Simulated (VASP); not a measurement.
# RbLuSe2 (R-3m) in VASP: further runs, part 2 of 3

VASP 6.6.1. Earlier steps stand in the parts before.

## 4. Single point, r2SCAN

This run uses another cell than the first one, of 28.18 Å³/atom.

POSCAR reads:

```
RbLuSe2
1.0
    2.0404931873      1.1780792910      7.8155378444
   -2.0404931873      1.1780792910      7.8155378444
    0.0000000000     -2.3561585820      7.8155378444
Rb Lu Se
1 1 2
Direct
    0.0000000000      0.0000000000      0.0000000000
    0.5000000000      0.5000000000      0.5000000000
    0.2319638557      0.2319638557      0.2319638557
    0.7680361443      0.7680361443      0.7680361443
```

INCAR.step1 reads:

```
SYSTEM = RbLuSe2
PREC = Accurate ; ENCUT = 520
ISMEAR = 0 ; SIGMA = 0.01
LREAL = .FALSE. ; LASPH = .TRUE.
NELM = 100 ; NBANDS = 31
GGA = PE ; ALGO = Normal
EDIFF = 1E-4 ; LWAVE = .TRUE.
LCHARG = .FALSE.
```

INCAR.step2 reads:

```
SYSTEM = RbLuSe2
PREC = Accurate ; ENCUT = 520
EDIFF = 1E-7 ; ISMEAR = 0
SIGMA = 0.01 ; LREAL = .FALSE.
LASPH = .TRUE. ; NELM = 100
ALGO = Normal ; ISIF = 2
LWAVE = .FALSE. ; LCHARG = .TRUE.
METAGGA = R2SCAN ; LMIXTAU = .TRUE.
LELF = .TRUE. ; LVHAR = .TRUE.
NBANDS = 31 ; ISTART = 1
```

KPOINTS reads:

```
Automatic mesh
0
G
  6 6 6
  0 0 0
```

Potentials or basis: VASP PAW PBE potentials, release 64 (Rb_sv, Lu, Se).

The run is started by

```sh
> cat potpaw_PBE.64/Rb_sv/POTCAR potpaw_PBE.64/Lu/POTCAR potpaw_PBE.64/Se/POTCAR > POTCAR
> cp INCAR.step1 INCAR
> mpirun -np 1 vasp_std > vasp.out
> cp INCAR.step2 INCAR
> mpirun -np 1 vasp_std > vasp.out
```

OUTCAR:

```text
SYSTEM = RbLuSe2
   PREC = Accurate
   ENCUT = 520
   EDIFF = 1E-7
   ISMEAR = 0
   LREAL = .FALSE.
   LASPH = .TRUE.
   NELM = 100
   ISIF = 2
   METAGGA = R2SCAN
   ISTART = 1

 ion  position               nearest neighbor table
   1  0.000  0.000  0.000-   4 3.35   4 3.35   3 3.35   3 3.35   4 3.35   3 3.35   2 4.56   2 4.56
                             2 4.56   2 4.56   2 4.56   2 4.56
   2  0.500  0.500  0.500-   3 2.81   3 2.81   4 2.81   4 2.81   3 2.81   4 2.81   1 4.56   1 4.56
                             1 4.56   1 4.56   1 4.56   1 4.56
   3  0.232  0.232  0.232-   2 2.81   2 2.81   2 2.81   1 3.35   1 3.35   1 3.35
   4  0.768  0.768  0.768-   2 2.81   2 2.81   2 2.81   1 3.35   1 3.35   1 3.35

[... 1019 lines left out ...]
  -------------------------------------------------------------------------------------
  Total        1.5672110      1.5672110      1.5487855      0.0000000      0.0000000      0.0000000
  in kB       22.2750287     22.2750287     22.0131441      0.0000000      0.0000000      0.0000000
  external PRESSURE =      22.1877338 kB  Pullay stress =       0.0000000 kB

 VOLUME and BASIS-vectors are now :
 -----------------------------------------------------------------------------
  energy-cutoff  :      520.00
  volume of cell :      112.72
      direct lattice vectors                 reciprocal lattice vectors
     2.040493187  1.178079291  7.815537844     0.245038799  0.141473217  0.042650082
    -2.040493187  1.178079291  7.815537844    -0.245038799  0.141473217  0.042650082
     0.000000000 -2.356158582  7.815537844     0.000000000 -0.282946433  0.042650082

 POSITION                                       TOTAL-FORCE (eV/Angst)
 -----------------------------------------------------------------------------------
      0.00000      0.00000      0.00000         0.000000     -0.000000      0.000000
      0.00000      0.00000     11.72331        -0.000000     -0.000000      0.000000
      0.00000      0.00000      5.43877         0.000000      0.000000      0.029906
      0.00000      0.00000     18.00785         0.000000     -0.000000     -0.029906
 -----------------------------------------------------------------------------------
    total drift:                                0.000000      0.000000     -0.000000

  FREE ENERGIE OF THE ION-ELECTRON SYSTEM (eV)
  ---------------------------------------------------
  free  energy   TOTEN  =       -88.4183732435 eV

  energy  without entropy=      -88.4183732435  energy(sigma->0) =      -88.41837324
```

OUTCAR.step1:

```text
SYSTEM = RbLuSe2
   PREC = Accurate
   ENCUT = 520
   ISMEAR = 0
   LREAL = .FALSE.
   LASPH = .TRUE.
   NELM = 100
[... 1047 lines left out ...]
      0.00000      0.00000     11.72331         0.000000      0.000000      0.000000
      0.00000      0.00000      5.43877        -0.000000      0.000000      0.109468
      0.00000      0.00000     18.00785        -0.000000     -0.000000     -0.109468
 -----------------------------------------------------------------------------------
    total drift:                                0.000000      0.000000     -0.000000

  FREE ENERGIE OF THE ION-ELECTRON SYSTEM (eV)
  ---------------------------------------------------
  free  energy   TOTEN  =       -19.1081566033 eV

  energy  without entropy=      -19.1081566033  energy(sigma->0) =      -19.10815660
```

OSZICAR.step1:

```text
N       E                     dE             d eps       ncg     rms          rms(c)
DAV:   1     0.321025786773E+03    0.32103E+03   -0.19097E+04  2944   0.379E+03
DAV:   2     0.196224319804E+02   -0.30140E+03   -0.28399E+03  2574   0.617E+02
DAV:   3    -0.169908395881E+02   -0.36613E+02   -0.36052E+02  2587   0.115E+02
DAV:   4    -0.198338691779E+02   -0.28430E+01   -0.28252E+01  3481   0.293E+01
DAV:   5    -0.199284359969E+02   -0.94567E-01   -0.94497E-01  2633   0.395E+00    0.769E+00
DAV:   6    -0.191684141846E+02    0.76002E+00   -0.13842E+00  3344   0.368E+01    0.455E+00
DAV:   7    -0.191015674252E+02    0.66847E-01   -0.10897E+00  2641   0.487E+00    0.186E+00
DAV:   8    -0.191052261006E+02   -0.36587E-02   -0.10854E-01  2888   0.368E+00    0.541E-01
DAV:   9    -0.191070662665E+02   -0.18402E-02   -0.10151E-02  2697   0.135E+00    0.159E-01
DAV:  10    -0.191078104196E+02   -0.74415E-03   -0.21007E-03  2702   0.219E-01    0.100E-01
DAV:  11    -0.191081205435E+02   -0.31012E-03   -0.35673E-04  2030   0.132E-01    0.276E-02
DAV:  12    -0.191081566033E+02   -0.36060E-04   -0.79594E-05  1829   0.655E-02
   1 F= -.19108157E+02 E0= -.19108157E+02  d E =-.523419E-18
```

Wall time 20 min (1 thread of Intel Xeon 6975P-C (Granite Rapids), shared host); peak memory 0.73 GiB.

Results:

```
Free energy            : -88.4184 eV
Pressure               : 2.2 GPa
Largest force          : 0.030 eV/Å
Band gap on the k mesh : 2.23 eV (least direct gap 3.18 eV)
```

Forces on the atoms (eV/Å):
```
Rb   0.000  0.000  0.000
Lu   0.000  0.000  0.000
Se   0.000  0.000  0.030
Se   0.000  0.000 -0.030
```

Levels at points of the mesh, in eV from the valence-band top:
```
           k point  band 20  band 21  band 22  band 23  band 24  band 25  band 26  band 27
(0.00, 0.00, 0.00)    -1.74    -0.38     0.00     0.00     3.24     3.68     3.68     3.72
(0.50, 0.00, 0.00)    -1.56    -1.54    -1.48    -1.08     2.70     4.34     5.18     5.51
(0.50, 0.50, 0.00)    -1.86    -1.65    -1.03    -0.95     2.23     4.69     5.46     5.53
(0.50, 0.50, 0.50)    -1.69    -1.27    -0.12    -0.12     3.71     3.74     3.74     4.32
```

Caveat: the PAW data sets were made with another functional, which shifts forces and pressure a little; spin-orbit coupling is left out, which moves the levels of the heavy elements. A k mesh can miss the band edges.

[end of part 2 of 3]
